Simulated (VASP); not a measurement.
# Si (P6_3/mmc) in VASP: notebook, part 2 of 2

VASP 6.6.1. The steps go on from the part before.

## Step 3: Single point, PBE-based screened hybrid

Contents of POSCAR:

```
Si
1.0
    3.8313174605      0.0000000000      0.0000000000
   -1.9156587303      3.3180182508      0.0000000000
    0.0000000000      0.0000000000      6.3326220002
Si
4
Direct
    0.6666666667      0.3333333333      0.9369905000
    0.3333333333      0.6666666667      0.4369905000
    0.6666666667      0.3333333333      0.5630095000
    0.3333333333      0.6666666667      0.0630095000
```

Contents of INCAR.step1:

```
  ALGO = Normal
  EDIFF = 1E-5
  ENCUT = 520
  GGA = PE
  ISIF = 2
  ISMEAR = -1
  LASPH = True
  LCHARG = False
  LREAL = False
  LWAVE = True
  NBANDS = 16
  NELM = 60
  PREC = Accurate
  SIGMA = 0.05
```

Contents of INCAR.step2:

```
  AEXX = 0.25
  ALGO = Normal
  EDIFF = 1E-6
  ENCUT = 520
  GGA = PE
  HFSCREEN = 0.6
  ISIF = 2
  ISMEAR = -1
  ISTART = 1
  LASPH = True
  LCHARG = False
  LHFCALC = True
  LREAL = False
  LWAVE = False
  NBANDS = 16
  NELM = 60
  PREC = Accurate
  PRECFOCK = Normal
  SIGMA = 0.05
```

Contents of KPOINTS:

```
k-points
0
Gamma
  4 4 2
```

Potentials or basis: VASP PAW PBE potentials, release 64 (Si).

Started as:

```bash
cat potpaw_PBE.64/Si/POTCAR > POTCAR
cp INCAR.step1 INCAR
mpirun -np 1 vasp_std > vasp.out
cp INCAR.step2 INCAR
mpirun -np 1 vasp_std > vasp.out
```

OUTCAR:

```text
AEXX = 0.25
   EDIFF = 1E-6
   ENCUT = 520
   GGA = PE
   HFSCREEN = 0.6
   ISIF = 2
   ISMEAR = -1
   ISTART = 1
   LASPH = True
   LHFCALC = True
   LREAL = False
   NELM = 60
   PREC = Accurate
   PRECFOCK = Normal

 ion  position               nearest neighbor table
   1  0.667  0.333  0.937-   4 2.35   4 2.35   4 2.35   3 2.37
   2  0.333  0.667  0.437-   3 2.35   3 2.35   3 2.35   4 2.37
   3  0.667  0.333  0.563-   2 2.35   2 2.35   2 2.35   1 2.37
   4  0.333  0.667  0.063-   1 2.35   1 2.35   1 2.35   2 2.37

  LATTYP: Found a hexagonal cell.
 ALAT       =     3.8313174605
 C/A-ratio  =     1.6528575524

  Lattice vectors:

 A1 = (   3.8313174605,   0.0000000000,   0.0000000000)
 A2 = (  -1.9156587303,   3.3180182508,   0.0000000000)
 A3 = (   0.0000000000,   0.0000000000,   6.3326220002)

Analysis of symmetry for initial positions (statically):
=====================================================================
 Subroutine PRICEL returns:
 Original cell was already a primitive cell.

 Routine SETGRP: Setting up the symmetry group for a
 hexagonal supercell.

 Subroutine GETGRP returns: Found 24 space group operations
 (whereof 12 operations were pure point group operations)
 out of a pool of 24 trial point group operations.

The static configuration has the point symmetry D_3d.
 The point group associated with its full space group is D_6h.

Analysis of symmetry for dynamics (positions and initial velocities):
=====================================================================
 Subroutine PRICEL returns:
 Original cell was already a primitive cell.

 Routine SETGRP: Setting up the symmetry group for a
 hexagonal supercell.

 Subroutine GETGRP returns: Found 24 space group operations
 (whereof 12 operations were pure point group operations)
[... 114 lines left out ...]
   LORBIT       =      0    0 simple, 1 ext, 2 COOP (PROOUT), +10 PAW based schemes
   GGA     = PE    functional components
   LHFCALC =     T    Hartree Fock is set to
   PRECFOCK=normal    Normal, Fast or Accurate (Low or Medium for compatibility)
   ENCUT4O =  -1.0   cutoff for four orbital integrals eV
   NKREDX  =     1    reduce k-point grid by
   NKREDY  =     1    reduce k-point grid by
   NKREDZ  =     1    reduce k-point grid by
   AEXX    =    0.2500 exact exchange contribution
   HFSCREEN=    0.6000 screening length (either q_TF or 0.3 A-1)
   HFSCREENC=   0.6000 screening length for correlation (either q_TF or 0.3 A-1)
   ENCUTFOCK=  -1.0 apply spherical cutoff to Coloumb kernel
   IVDW    =     0    specifies the selected vdW correction
   LEPSILON=     F    determine dielectric tensor
   LRPA    =     F    only Hartree local field effects (RPA)
 non-spin polarized calculation
  energy-cutoff  :      520.00
  volume of cell :       80.50
 maximum number of plane-waves:      2200
  NGX = 24; NGY = 24; NGZ = 36

 number of electron      15.9999999 magnetization

 Free energy of the ion-electron system (eV)
  ---------------------------------------------------
  ext. energy  EPLUGINS =         0.00000000
  ---------------------------------------------------
  free energy    TOTEN  =       -22.69546639 eV

  energy without entropy =      -22.69516823  energy(sigma->0) =      -22.69531731

 E-fermi :   6.2245     XC(G=0):  -8.3306

 val. band max:        5.9415057497   @ k =   0.0000   0.0000   0.0000
 cond. band min:       6.5277462539   @ k =   0.5000   0.0000   0.0000
 fundamental gap:      0.5862405042
 Fermi energy:         6.2244682825

 k-point     1 :       0.0000    0.0000    0.0000
  band No.  band energies     occupation
      1      -6.9444      2.00000
      2      -4.5192      2.00000
      3      -1.5971      2.00000
      4       4.3558      2.00000
      5       4.3558      2.00000
      6       5.5825      1.99999
[... 129 lines left out ...]
      3      -1.0780      2.00000
      4      -1.0780      2.00000
      5       1.9204      2.00000
      6       1.9204      2.00000
[... 8 lines left out ...]
     15      11.6359      0.00000
     16      11.6359      0.00000

------------------------ aborting loop because EDIFF is reached ----------------------------------------

  FORCE on cell =-STRESS in cart. coord.  units (eV):
  Direction    XX          YY          ZZ          XY          YZ          ZX
  --------------------------------------------------------------------------------------
  -------------------------------------------------------------------------------------
  Total        0.6543338      0.6543338      0.0268345     -0.0000000      0.0000000     -0.0000000
  in kB       13.0226524     13.0226524      0.5340648     -0.0000000      0.0000000     -0.0000000
  external PRESSURE =       8.8597898 kB  Pullay stress =       0.0000000 kB

 VOLUME and BASIS-vectors are now :
 -----------------------------------------------------------------------------
  energy-cutoff  :      520.00
  volume of cell :       80.50
      direct lattice vectors                 reciprocal lattice vectors
     3.831317461  0.000000000  0.000000000     0.261006823  0.150692360  0.000000000
    -1.915658730  3.318018251  0.000000000     0.000000000  0.301384720  0.000000000
     0.000000000  0.000000000  6.332622000     0.000000000  0.000000000  0.157912473

 POSITION                                       TOTAL-FORCE (eV/Angst)
 -----------------------------------------------------------------------------------
      1.91566      1.10601      5.93361        -0.000000      0.000000      0.084478
     -0.00000      2.21201      2.76730        -0.000000      0.000000      0.084478
      1.91566      1.10601      3.56533        -0.000000      0.000000     -0.084478
     -0.00000      2.21201      0.39902         0.000000     -0.000000     -0.084478
 -----------------------------------------------------------------------------------
    total drift:                               -0.000000     -0.000000     -0.000000

  FREE ENERGIE OF THE ION-ELECTRON SYSTEM (eV)
  ---------------------------------------------------
  free  energy   TOTEN  =       -22.6954663947 eV

  energy  without entropy=      -22.6951682273  energy(sigma->0) =      -22.69531731
```

OUTCAR.step1:

```text
EDIFF = 1E-5
   ENCUT = 520
   GGA = PE
   ISIF = 2
[... 364 lines left out ...]
      1.91566      1.10601      5.93361         0.000000     -0.000000      0.073529
     -0.00000      2.21201      2.76730         0.000000      0.000000      0.073529
      1.91566      1.10601      3.56533         0.000000     -0.000000     -0.073529
     -0.00000      2.21201      0.39902        -0.000000      0.000000     -0.073529
 -----------------------------------------------------------------------------------
    total drift:                                0.000000     -0.000000      0.000000

  FREE ENERGIE OF THE ION-ELECTRON SYSTEM (eV)
  ---------------------------------------------------
  free  energy   TOTEN  =       -21.4695135880 eV

  energy  without entropy=      -21.4682125643  energy(sigma->0) =      -21.46886308
```

It took 5 min on 1 thread of AMD EPYC 7R13 (Zen 3), shared host; peak memory 0.25 GiB.

Results:

- Free energy: -22.6955 eV
- Pressure: 0.9 GPa
- Largest force: 0.084 eV/Å
- Band gap on the k mesh: 0.59 eV, indirect (least direct gap 1.25 eV)

Forces on the atoms (eV/Å):
```
Si   0.000  0.000  0.084
Si   0.000  0.000  0.084
Si   0.000  0.000 -0.084
Si   0.000  0.000 -0.084
```

Levels at points of the mesh, in eV from the valence-band top:
```csv
k point,band 6,band 7,band 8,band 9,band 10,band 11
"(0.00, 0.00, 0.00)",-0.36,0.00,0.00,1.25,2.25,2.25
"(0.50, 0.00, 0.00)",-3.18,-3.07,-1.50,0.59,2.60,3.21
"(0.00, 0.00, 0.50)",-0.96,-0.96,-0.96,2.06,2.06,3.26
"(0.50, 0.00, 0.50)",-2.54,-2.51,-2.51,1.11,1.11,1.87
```

Caveat: the k points lie up to 0.50 Å⁻¹ apart; the PAW data sets were made with another functional, which shifts forces and pressure a little.
